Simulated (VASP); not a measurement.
# ZrRh3 (Pm-3m) in VASP: notebook

The runs below take ZrRh3 through single point, with r2SCAN.

Program: VASP 6.6.1. These are calculated values, not measurements. Logs are shortened: lines on timing, memory, paths and dates and some standing lists are left out, and cuts for length are marked.

## Step 1: The cell of the first run

It takes space group Pm-3m (No. 221, cubic). Conventional cell: a = 3.920 Å, b = 3.920 Å, c = 3.920 Å, α = 90.00°, β = 90.00°, γ = 90.00°. Within 3.7 Å of Zr (site symmetry m-3m) lie 12 Rh at 2.77 Å. Rh (site symmetry 4/mmm) has 4 Zr at 2.77 Å and 8 Rh at 2.77 Å within 3.7 Å.

## Step 2: Single point, r2SCAN

File POSCAR:

```
ZrRh3
1.0
    3.9200000000      0.0000000000      0.0000000000
    0.0000000000      3.9200000000      0.0000000000
    0.0000000000      0.0000000000      3.9200000000
Zr Rh
1 3
Direct
    0.0000000000      0.0000000000      0.0000000000
    0.0000000000      0.5000000000      0.5000000000
    0.5000000000      0.0000000000      0.5000000000
    0.5000000000      0.5000000000      0.0000000000
```

File INCAR.step1:

```
PREC     = Accurate       # precision mode
ENCUT    = 520            # plane-wave cutoff, eV
ISMEAR   = 0              # smearing method
SIGMA    = 0.1            # smearing width, eV
LREAL    = False          # projectors in reciprocal space
LASPH    = True           # aspherical terms in the spheres
NELM     = 100            # most SCF steps
NBANDS   = 36             # bands
GGA      = PE             # functional
ALGO     = Normal         # electronic algorithm
EDIFF    = 1E-4           # SCF threshold, eV
LWAVE    = True           # write WAVECAR
LCHARG   = False          # write CHGCAR
```

File INCAR.step2:

```
PREC     = Accurate       # precision mode
ENCUT    = 520            # plane-wave cutoff, eV
EDIFF    = 1E-6           # SCF threshold, eV
ISMEAR   = 0              # smearing method
SIGMA    = 0.1            # smearing width, eV
LREAL    = False          # projectors in reciprocal space
LASPH    = True           # aspherical terms in the spheres
NELM     = 100            # most SCF steps
ALGO     = Normal         # electronic algorithm
ISIF     = 2              # what is computed and relaxed
LWAVE    = False          # write WAVECAR
LCHARG   = True           # write CHGCAR
METAGGA  = R2SCAN         # meta-GGA
LMIXTAU  = True         
LELF     = True           # ELF
LVHAR    = True         
NBANDS   = 36             # bands
ISTART   = 1
```

File KPOINTS:

```
Automatic mesh
0
Gamma
  1 1 1
```

Potentials or basis: VASP PAW PBE potentials, release 64 (Zr_sv, Rh_pv).

The run is started by

```bash
cat potpaw_PBE.64/Zr_sv/POTCAR potpaw_PBE.64/Rh_pv/POTCAR > POTCAR
cp INCAR.step1 INCAR
mpirun -np 1 vasp_gam > vasp.out
cp INCAR.step2 INCAR
mpirun -np 1 vasp_gam > vasp.out
```

OUTCAR:

```text
PREC = Accurate
   ENCUT = 520
   EDIFF = 1E-6
   ISMEAR = 0
   LREAL = False
   LASPH = True
   NELM = 100
   ISIF = 2
   METAGGA = R2SCAN
   ISTART = 1

 ion  position               nearest neighbor table
   1  0.000  0.000  0.000-   2 2.77   3 2.77   4 2.77   2 2.77   3 2.77   2 2.77   4 2.77   2 2.77
                             3 2.77   4 2.77   3 2.77   4 2.77
   2  0.000  0.500  0.500-   1 2.77   3 2.77   4 2.77   1 2.77   4 2.77   1 2.77   3 2.77   1 2.77
                             3 2.77   4 2.77   4 2.77   3 2.77
   3  0.500  0.000  0.500-   1 2.77   2 2.77   4 2.77   1 2.77   4 2.77   2 2.77   4 2.77   4 2.77
                             1 2.77   2 2.77   1 2.77   2 2.77
   4  0.500  0.500  0.000-   1 2.77   2 2.77   3 2.77   2 2.77   3 2.77   1 2.77   3 2.77   3 2.77
                             1 2.77   2 2.77   2 2.77   1 2.77

  LATTYP: Found a simple cubic cell.
 ALAT       =     3.9200000000

  Lattice vectors:

 A1 = (   3.9200000000,   0.0000000000,   0.0000000000)
 A2 = (   0.0000000000,   3.9200000000,   0.0000000000)
 A3 = (   0.0000000000,   0.0000000000,   3.9200000000)

Analysis of symmetry for initial positions (statically):
=====================================================================
 Subroutine PRICEL returns:
 Original cell was already a primitive cell.

 Routine SETGRP: Setting up the symmetry group for a
 simple cubic supercell.

 Subroutine GETGRP returns: Found 48 space group operations
 (whereof 48 operations were pure point group operations)
 out of a pool of 48 trial point group operations.

The static configuration has the point symmetry O_h .

Analysis of symmetry for dynamics (positions and initial velocities):
=====================================================================
 Subroutine PRICEL returns:
 Original cell was already a primitive cell.

 Routine SETGRP: Setting up the symmetry group for a
 simple cubic supercell.

 Subroutine GETGRP returns: Found 48 space group operations
 (whereof 48 operations were pure point group operations)
 out of a pool of 48 trial point group operations.

The dynamic configuration has the point symmetry O_h .

 Subroutine INISYM returns: Found 48 space group operations
 (whereof 48 operations are pure point group operations),
 and found     1 'primitive' translations

[... 73 lines left out ...]
   NELM   =    100;   NELMIN=  2; NELMDL=  0     # of ELM steps
   EDIFF  = 0.1E-05   stopping-criterion for ELM
   LREAL  =      F    real-space projection
   EDIFFG = 0.1E-04   stopping-criterion for IOM
   NSW    =      0    number of steps for IOM
   IBRION =     -1    ionic relax: 0-MD 1-quasi-New 2-CG
   NFREE  =      0    steps in history (QN), initial steepest desc. (CG)
   ISIF   =      2    stress and relaxation
   ISYM   =      2    0-nonsym 1-usesym 2-fastsym
   POTIM  = 0.5000    time-step for ionic-motion
   TEBEG  =    0.0;   TEEND  =   0.0 temperature during run
   PSTRESS=    0.0 pullay stress
   NELECT =      57.0000    total number of electrons
   NUPDOWN=      -1.0000    fix difference up-down
   EMIN   =  10.00;   EMAX   =-10.00  energy-range for DOS
   EFERMI =   0.00;   METHOD = LEGACY
   ISMEAR =     0;   SIGMA  =   0.10  broadening in eV -4-tet -1-fermi 0-gaus
   EFERMI_NEDOS =   21; number of points for ismear=-14 and -15
   IALGO  =     38    algorithm
   IMIX   =      4    mixing-type and parameters
     AMIX     =   0.40;   BMIX     =  1.00
     AMIX_MAG =   1.60;   BMIX_MAG =  1.00
  volume/ion in A,a.u.               =      15.06       101.62
  Fermi-wavevector in a.u.,A,eV,Ry     =   1.607239  3.037241 35.146791  2.583216
  Thomas-Fermi vector in A             =   2.703299
   LORBIT       =      0    0 simple, 1 ext, 2 COOP (PROOUT), +10 PAW based schemes
   METAGGA = R2SCAN    functional components
   LHFCALC =     F    Hartree Fock is set to
   AEXX    =    0.0000 exact exchange contribution
   IVDW    =     0    specifies the selected vdW correction
   LEPSILON=     F    determine dielectric tensor
   LRPA    =     F    only Hartree local field effects (RPA)
 non-spin polarized calculation
 Gauss-broadening in eV      SIGMA  =   0.10
  energy-cutoff  :      520.00
  volume of cell :       60.24
 maximum number of plane-waves:       824
 NGX is ok and might be reduce to    30
   NGX = 15   NGY = 15   NGZ = 15

 number of electron      56.9999988 magnetization

 Free energy of the ion-electron system (eV)
  ---------------------------------------------------
  ext. energy  EPLUGINS =         0.00000000
  ---------------------------------------------------
  free energy    TOTEN  =       -97.37128096 eV

  energy without entropy =      -97.26527819  energy(sigma->0) =      -97.31827957

 E-fermi :  13.8553     XC(G=0): -14.0637

 val. band max:       13.7869279691   @ k =   0.0000   0.0000   0.0000
 cond. band min:      15.8864790178   @ k =   0.0000   0.0000   0.0000
 fundamental gap:      2.0995510488
 Fermi energy:        13.8553349593

 k-point     1 :       0.0000    0.0000    0.0000
  band No.  band energies     occupation
      1     -38.6879      2.00000
      2     -34.7059      2.00000
      3     -34.7059      2.00000
      4     -34.7059      2.00000
      5     -34.5530      2.00000
      6     -34.5530      2.00000
[... 28 lines left out ...]
     35      17.2467      0.00000
     36      17.2467      0.00000

------------------------ aborting loop because EDIFF is reached ----------------------------------------

  FORCE on cell =-STRESS in cart. coord.  units (eV):
  Direction    XX          YY          ZZ          XY          YZ          ZX
  --------------------------------------------------------------------------------------
  -------------------------------------------------------------------------------------
  Total        4.0018403      4.0018403      4.0018403      0.0000000      0.0000000     -0.0000000
  in kB      106.4417827    106.4417827    106.4417827      0.0000000      0.0000000     -0.0000000
  external PRESSURE =     106.4417827 kB  Pullay stress =       0.0000000 kB

 VOLUME and BASIS-vectors are now :
 -----------------------------------------------------------------------------
  energy-cutoff  :      520.00
  volume of cell :       60.24
      direct lattice vectors                 reciprocal lattice vectors
     3.920000000  0.000000000  0.000000000     0.255102041  0.000000000  0.000000000
     0.000000000  3.920000000  0.000000000     0.000000000  0.255102041  0.000000000
     0.000000000  0.000000000  3.920000000     0.000000000  0.000000000  0.255102041

 POSITION                                       TOTAL-FORCE (eV/Angst)
 -----------------------------------------------------------------------------------
      0.00000      0.00000      0.00000         0.000000      0.000000      0.000000
      0.00000      1.96000      1.96000         0.000000      0.000000      0.000000
      1.96000      0.00000      1.96000         0.000000      0.000000      0.000000
      1.96000      1.96000      0.00000         0.000000      0.000000      0.000000
 -----------------------------------------------------------------------------------
    total drift:                                0.000000      0.000000     -0.000000

  FREE ENERGIE OF THE ION-ELECTRON SYSTEM (eV)
  ---------------------------------------------------
  free  energy   TOTEN  =       -97.3712809621 eV

  energy  without entropy=      -97.2652781855  energy(sigma->0) =      -97.31827957
```

OUTCAR.step1:

```text
PREC = Accurate
   ENCUT = 520
   ISMEAR = 0
   LREAL = False
   LASPH = True
[... 245 lines left out ...]
      0.00000      0.00000      0.00000         0.000000      0.000000      0.000000
      0.00000      1.96000      1.96000         0.000000      0.000000      0.000000
      1.96000      0.00000      1.96000         0.000000      0.000000      0.000000
      1.96000      1.96000      0.00000         0.000000      0.000000      0.000000
 -----------------------------------------------------------------------------------
    total drift:                                0.000000      0.000000     -0.000000

  FREE ENERGIE OF THE ION-ELECTRON SYSTEM (eV)
  ---------------------------------------------------
  free  energy   TOTEN  =       -31.3968582933 eV

  energy  without entropy=      -31.2908555167  energy(sigma->0) =      -31.34385690
```

Run time: 100 s. Hardware: 1 thread of Intel Xeon 8259CL, shared host; peak memory 0.17 GiB.

What came out:

```yaml
Free_energy: -97.3713 eV
Pressure: 10.6 GPa
Band_gap_on_the_k_mesh: zero (an odd number of electrons rules out a gap without spin polarisation)
```

Levels at points of the mesh, in eV from the Fermi level:
```tsv
k point	band 27	band 28	band 29	band 30	band 31	band 32
(0.00, 0.00, 0.00)	-0.07	-0.07	-0.07	2.03	2.03	2.08
```

Caveat: the k points lie up to 1.60 Å⁻¹ apart, too coarse for converged energies and pressures of a metal; the PAW data sets were made with another functional, which shifts forces and pressure a little.

(Part 1 of 2 ends here.)
